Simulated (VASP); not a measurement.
# K3Cd (Fm-3m) in VASP: further runs, part 2 of 2

VASP 6.6.1. The steps go on from the part before.

**5. Single point, PBEsol**

This run uses another cell than the first one, of 53.90 Å³/atom.

File INCAR:

```
SYSTEM = K3Cd
ALGO     = Normal         ! electronic algorithm
EDIFF    = 1E-6           ! SCF threshold, eV
ENCUT    = 520            ! plane-wave cutoff, eV
GGA      = PS             ! functional
ISIF     = 2              ! what is computed and relaxed
ISMEAR   = -1             ! smearing method
LASPH    = .True.         ! aspherical terms in the spheres
LCHARG   = .False.        ! write CHGCAR
LREAL    = .False.        ! projectors in reciprocal space
LWAVE    = .False.        ! write WAVECAR
NBANDS   = 28             ! bands
NELM     = 100            ! most SCF steps
PREC     = Accurate       ! precision mode
SIGMA    = 0.05           ! smearing width, eV
```

File KPOINTS:

```
k-points
0
Gamma
  5 5 5
  0 0 0
```

File POSCAR:

```
K3Cd
1.0
    0.0000000000      4.7591603771      4.7591603771
    4.7591603771      0.0000000000      4.7591603771
    4.7591603771      4.7591603771      0.0000000000
K Cd
3 1
Direct
    0.2500000000      0.2500000000      0.2500000000
    0.7500000000      0.7500000000      0.7500000000
    0.5000000000      0.5000000000      0.5000000000
    0.0000000000      0.0000000000      0.0000000000
```

Potentials or basis: VASP PAW PBE potentials, release 64 (K_sv, Cd).

Started as:

```bash
$ cat potpaw_PBE.64/K_sv/POTCAR potpaw_PBE.64/Cd/POTCAR > POTCAR
$ mpirun -np 1 vasp_std > vasp.out
```

OUTCAR:

```text
SYSTEM = K3Cd
   EDIFF = 1E-6
   ENCUT = 520
   GGA = PS
   ISIF = 2
   ISMEAR = -1
   LASPH = .True.
   LREAL = .False.
   NELM = 100
   PREC = Accurate

 ion  position               nearest neighbor table
   1  0.250  0.250  0.250-
   2  0.750  0.750  0.750-
   3  0.500  0.500  0.500-
   4  0.000  0.000  0.000-

  LATTYP: Found a face centered cubic cell.
 ALAT       =     9.5183207542

  Lattice vectors:

 A1 = (   0.0000000000,   4.7591603771,   4.7591603771)
 A2 = (   4.7591603771,   0.0000000000,   4.7591603771)
 A3 = (   4.7591603771,   4.7591603771,   0.0000000000)

Analysis of symmetry for initial positions (statically):
=====================================================================
 Subroutine PRICEL returns:
 Original cell was already a primitive cell.

 Routine SETGRP: Setting up the symmetry group for a
 face centered cubic supercell.

 Subroutine GETGRP returns: Found 48 space group operations
[... 150 lines left out ...]
  free energy    TOTEN  =        -4.28074791 eV

  energy without entropy =       -4.25950374  energy(sigma->0) =       -4.27012582

 E-fermi :   0.2242     XC(G=0):  -6.6370

 val. band max:        0.1282415660   @ k =  -0.4000   0.2000   0.0000
 cond. band min:       0.2783251467   @ k =  -0.4000   0.4000   0.2000
 fundamental gap:      0.1500835807
 Fermi energy:         0.2241668475

 k-point     1 :       0.0000    0.0000    0.0000
  band No.  band energies     occupation
      1     -31.8567      2.00000
      2     -31.5088      2.00000
      3     -31.5058      2.00000
      4     -15.4127      2.00000
      5     -15.4127      2.00000
      6     -15.4127      2.00000
[... 299 lines left out ...]
     27       3.6798      0.00000
     28       3.9313      0.00000

------------------------ aborting loop because EDIFF is reached ----------------------------------------

  FORCE on cell =-STRESS in cart. coord.  units (eV):
  Direction    XX          YY          ZZ          XY          YZ          ZX
  --------------------------------------------------------------------------------------
  -------------------------------------------------------------------------------------
  Total       -0.7505062     -0.7505062     -0.7505062     -0.0000000      0.0000000      0.0000000
  in kB       -5.5775552     -5.5775552     -5.5775552     -0.0000000      0.0000000      0.0000000
  external PRESSURE =      -5.5775552 kB  Pullay stress =       0.0000000 kB

 VOLUME and BASIS-vectors are now :
 -----------------------------------------------------------------------------
  energy-cutoff  :      520.00
  volume of cell :      215.59
      direct lattice vectors                 reciprocal lattice vectors
     0.000000000  4.759160377  4.759160377    -0.105060549  0.105060549  0.105060549
     4.759160377  0.000000000  4.759160377     0.105060549 -0.105060549  0.105060549
     4.759160377  4.759160377  0.000000000     0.105060549  0.105060549 -0.105060549

 POSITION                                       TOTAL-FORCE (eV/Angst)
 -----------------------------------------------------------------------------------
      2.37958      2.37958      2.37958         0.000000      0.000000      0.000000
      7.13874      7.13874      7.13874        -0.000000     -0.000000     -0.000000
      4.75916      4.75916      4.75916         0.000000     -0.000000      0.000000
      0.00000      0.00000      0.00000         0.000000     -0.000000      0.000000
 -----------------------------------------------------------------------------------
    total drift:                               -0.000000     -0.000000     -0.000000

  FREE ENERGIE OF THE ION-ELECTRON SYSTEM (eV)
  ---------------------------------------------------
  free  energy   TOTEN  =        -4.2807479083 eV

  energy  without entropy=       -4.2595037402  energy(sigma->0) =       -4.27012582
```

OSZICAR:

```text
N       E                     dE             d eps       ncg     rms          rms(c)
DAV:   1     0.279633464052E+03    0.27963E+03   -0.16732E+04   560   0.114E+03
DAV:   2     0.159304644435E+02   -0.26370E+03   -0.25938E+03   592   0.342E+02
DAV:   3    -0.349854803058E+01   -0.19429E+02   -0.19269E+02   880   0.753E+01
DAV:   4    -0.428964237827E+01   -0.79109E+00   -0.78926E+00   788   0.123E+01
DAV:   5    -0.432943460477E+01   -0.39792E-01   -0.39785E-01   832   0.209E+00    0.361E+00
DAV:   6    -0.428961137116E+01    0.39823E-01   -0.10965E-01   672   0.198E+00    0.232E+00
DAV:   7    -0.428063255210E+01    0.89788E-02   -0.36183E-02   832   0.964E-01    0.904E-01
DAV:   8    -0.428064116784E+01   -0.86157E-05   -0.68703E-03   748   0.374E-01    0.123E-01
DAV:   9    -0.428070145613E+01   -0.60288E-04   -0.53868E-04   688   0.117E-01    0.495E-02
DAV:  10    -0.428075400469E+01   -0.52549E-04   -0.12377E-04   772   0.650E-02    0.261E-02
DAV:  11    -0.428074874113E+01    0.52636E-05   -0.14174E-05   704   0.224E-02    0.117E-02
DAV:  12    -0.428074790831E+01    0.83283E-06   -0.15208E-06   540   0.634E-03
   1 F= -.42807479E+01 E0= -.42701258E+01  d E =-.212442E-01
```

stdout:

```text
POSCAR found type information on POSCAR K Cd
 POSCAR found :  2 types and       4 ions
 scaLAPACK will be used
 -----------------------------------------------------------------------------
|                                                                             |
|                                                                             |
|     You enforced a specific xc type in the INCAR file but a different       |
|     I HOPE YOU KNOW WHAT YOU ARE DOING!                                     |
|                                                                             |
 -----------------------------------------------------------------------------

 LDA part: xc-table for (Slater+PW92), standard interpolation
 POSCAR, INCAR and KPOINTS ok, starting setup
 FFT: planning ... GRIDC
 FFT: planning ... GRID_SOFT
 FFT: planning ... GRID
 WAVECAR not read
 entering main loop
```

Wall time 70 s (1 thread of AMD EPYC 7R43 (Zen 3), shared host); peak memory 0.32 GiB.

What came out:

* Free energy: -4.2807 eV
* Pressure: -0.6 GPa
* Band gap on the k mesh: zero (an odd number of electrons rules out a gap without spin polarisation)

Caveat: the PAW data sets were made with another functional, which shifts forces and pressure a little.

**6. Overview**

```csv
cell,gap on the mesh (eV),pressure (GPa)
"a = 6.574 Å, angles 60.0°, 4 atoms",none,-0.3
"a = 6.627 Å, angles 60.0°, 4 atoms",none,-0.4
"a = 6.679 Å, angles 60.0°, 4 atoms",none,-0.5
"a = 6.730 Å, angles 60.0°, 4 atoms",none,-0.6
```

Alike in all rows: task single point; level PBEsol; potentials or basis VASP PAW PBE potentials, release 64 (K_sv, Cd); no spin polarisation; k mesh 5 × 5 × 5; cutoff (eV) 520; smearing fermi-dirac 0.05 eV.

Caveats: the PAW data sets were made with another functional, which shifts forces and pressure a little.

Absolute energies hang on the potentials; compare differences alone.

The gap in the log of VASP goes by the Fermi energy; the results here count the filled bands.